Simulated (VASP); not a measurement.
Write the native input for VASP 6.6.1 that does the following.

- Task: work function
- Functional: BLYP
- Potentials or basis: VASP PAW PBE potentials, release 64 (Cl, Ti_sv, C)
- Cutoff: 520 eV
- k mesh: 7 × 7 × 1
- Occupations: fermi-dirac, width 0.05 eV
- Spin: no spin polarisation
- Dipole correction: yes
- Further INCAR settings: ALGO = Normal; EDIFF = 1e-06

The structure of Ti2CCl2 lies in POSCAR:

```
Ti2CCl2
1.0
    3.2337955393      0.0000000000      0.0000000000
   -1.6168977697      2.8005490877      0.0000000000
    0.0000000000      0.0000000000     29.8065792579
Cl Ti C
4 4 2
Direct
    0.3333333300      0.6666666600      0.2516222991
    0.6666666700      0.3333333400      0.4378077452
    0.3333333300      0.6666666600      0.5621922548
    0.6666666700      0.3333333400      0.7483777009
    0.6666666700      0.3333333400      0.3082159092
    0.3333333300      0.6666666600      0.3812141350
    0.6666666700      0.3333333400      0.6187858650
    0.3333333300      0.6666666600      0.6917840908
    0.0000000000      0.0000000000      0.3447150221
    0.0000000000      0.0000000000      0.6552849779
```

These files were run (other wordings do the same):

INCAR

```
AGGAC = 1.0 ; AGGAX = 1.0
ALDAC = 0.0 ; ALDAX = 1.0
ALGO = Normal ; DIPOL = 0.5 0.5 0.500
EDIFF = 1E-6 ; ENCUT = 520
GGA = B5 ; IDIPOL = 3
ISIF = 2 ; ISMEAR = -1
LASPH = True ; LCHARG = True
LDIPOL = True ; LELF = True
LREAL = False ; LVACPOTAV = True
LVHAR = True ; LWAVE = False
NELM = 100 ; PREC = Accurate
SIGMA = 0.05
```

KPOINTS

```
k-points
0
Gamma
  7 7 1
```

Potentials or basis: VASP PAW PBE potentials, release 64 (Cl, Ti_sv, C).

Command:

```console
$ cat potpaw_PBE.64/Cl/POTCAR potpaw_PBE.64/Ti_sv/POTCAR potpaw_PBE.64/C/POTCAR > POTCAR
$ mpirun -np 1 vasp_std > vasp.out
```

It gave:

| Property | Result |
| --- | --- |
| Largest force | 0.347 eV/Å |
| Band gap on the k mesh | none (metal or under the smearing width) |
| Work function of the upper face | 4.38 eV |
| Work function of the lower face | 4.38 eV |

Caveat: the PAW data sets were made with another functional, which shifts forces and pressure a little; semilocal functionals often make such compounds metallic where correlation or magnetic order opens a gap, which also shifts bond lengths.

Wall time 8.2 min on 1 thread of Intel(R) Xeon(R) Platinum 8175M CPU @ 2.50GHz (Skylake/Cascade Lake), on a shared host, peak memory 0.4 GiB.
